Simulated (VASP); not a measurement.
## Sb8BrO19 (a cell with a defect): electric field gradients with PBE

Sb8BrO19 (a cell with a defect):

```
Sb Br O
1.0
     0.00000    5.11000    5.11000
     5.11000    0.00000    5.11000
     5.11000    5.11000    0.00000
Sb Br O
8 1 19
Cartesian
  9.0447 9.0447 9.0447
  3.7303 6.4897 6.4897
  6.2853 6.2853 9.0447
  6.4897 3.7303 6.4897
  9.0447 6.2853 6.2853
  3.7303 3.7303 3.7303
  6.2853 9.0447 6.2853
  6.4897 6.4897 3.7303
  2.3506 5.1100 5.1100
  2.5550 4.9056 2.5550
  7.8694 5.1100 5.1100
  2.5550 0.2044 2.5550
  5.1100 2.3506 5.1100
  2.5550 2.5550 4.9056
  5.1100 7.8694 5.1100
  2.5550 2.5550 0.2044
  0.2044 2.5550 2.5550
  5.1100 5.1100 2.3506
  4.9056 2.5550 2.5550
  5.1100 5.1100 7.8694
  1.2775 1.2775 1.2775
  1.2775 3.8325 3.8325
  3.8325 3.8325 1.2775
  3.8325 1.2775 3.8325
  6.3875 6.3875 6.3875
  6.3875 3.8325 3.8325
  3.8325 3.8325 6.3875
  3.8325 6.3875 3.8325
```

```yaml
Program: VASP 6.6.1
Task: electric field gradients
Functional: PBE
Potentials_or_basis: VASP PAW PBE potentials, release 64 (Sb, Br, O)
Cutoff: 520 eV
k_mesh: 3 × 3 × 3
Occupations: fermi-dirac, width 0.01 eV
Spin: no spin polarisation
Dipole_correction: no
Charge: 1
Further_INCAR_settings: LREAL = Auto; ALGO = Fast; EDIFF = 1e-08; NBANDS = 100; NELECT = 160.0
```

The largest force is 19.328 eV/Å and the band gap on the k mesh is none (metal or under the smearing width).

Forces in eV/Å, atoms in the order of the input:
```
Sb   -2.651  -2.350  -2.350
Sb    5.738   0.863   0.863
Sb   -7.984  12.447 -12.447
Sb   -2.400   2.589  -2.589
Sb   -2.651   2.350   2.350
Sb    5.738  -0.863  -0.863
Sb   -7.984 -12.447  12.447
Sb   -2.400  -2.589   2.589
Br   15.982   0.000   0.000
O     0.134   1.648  -0.710
O    -1.500   0.000   0.000
O     0.134  -1.648   0.710
O    -0.097   1.617  -0.089
O     0.134  -0.710   1.648
O    -0.097  -1.617   0.089
O     0.134   0.710  -1.648
O    -1.290   0.000   0.000
O    -0.097  -0.089   1.617
O     1.496   0.000   0.000
O    -0.097   0.089  -1.617
O     0.091  -0.125  -0.125
O     0.091   0.125   0.125
O    -0.019   0.037  -0.037
O    -0.019  -0.037   0.037
O     0.082   0.112   0.112
O     0.082  -0.112  -0.112
O    -0.276  -0.003   0.003
O    -0.276   0.003  -0.003
```

Levels at points of the mesh, in eV from the Fermi level:
| k point | band 76 | band 77 | band 78 | band 79 | band 80 | band 81 | band 82 | band 83 | band 84 | band 85 |
| --- | --- | --- | --- | --- | --- | --- | --- | --- | --- | --- |
| (0.00, 0.00, 0.00) | -0.17 | -0.08 | -0.04 | 0.17 | 0.17 | 0.19 | 0.41 | 0.46 | 0.47 | 1.00 |

Electric field gradients, principal values (V/Å²):
```tsv
atom	Vxx	Vyy	Vzz
1 Sb	-24.960	-28.437	53.397
2 Sb	42.496	85.594	-128.090
3 Sb	130.845	142.154	-272.999
4 Sb	-21.387	-22.726	44.113
5 Sb	-24.960	-28.437	53.397
6 Sb	42.496	85.594	-128.090
7 Sb	130.845	142.154	-272.999
8 Sb	-21.387	-22.726	44.113
9 Br	-6.145	-50.468	56.613
10 O	20.646	28.863	-49.508
11 O	18.597	20.886	-39.483
12 O	20.645	28.861	-49.506
13 O	21.144	30.899	-52.043
14 O	20.646	28.863	-49.508
15 O	21.147	30.900	-52.047
16 O	20.645	28.861	-49.506
17 O	27.821	33.441	-61.262
18 O	21.144	30.899	-52.043
19 O	19.574	23.180	-42.754
20 O	21.147	30.900	-52.047
21 O	-10.564	-28.878	39.442
22 O	-10.569	-28.878	39.446
23 O	-1.135	-1.366	2.501
24 O	-1.135	-1.366	2.501
25 O	-17.898	-23.529	41.427
26 O	-17.898	-23.524	41.421
27 O	-9.239	-41.763	51.002
28 O	-9.239	-41.763	51.002
```

Run time: 15 min on 1 thread of AMD EPYC 7R13 Processor (Zen 3) (shared host), peak memory 0.44 GiB.

Caveat: the cell carries a net charge on a neutralising background, which shifts energy and pressure; the cell is charged against a uniform background, so pressure and absolute levels hang on convention. Spin-orbit coupling is left out, which matters for the levels of Sb.
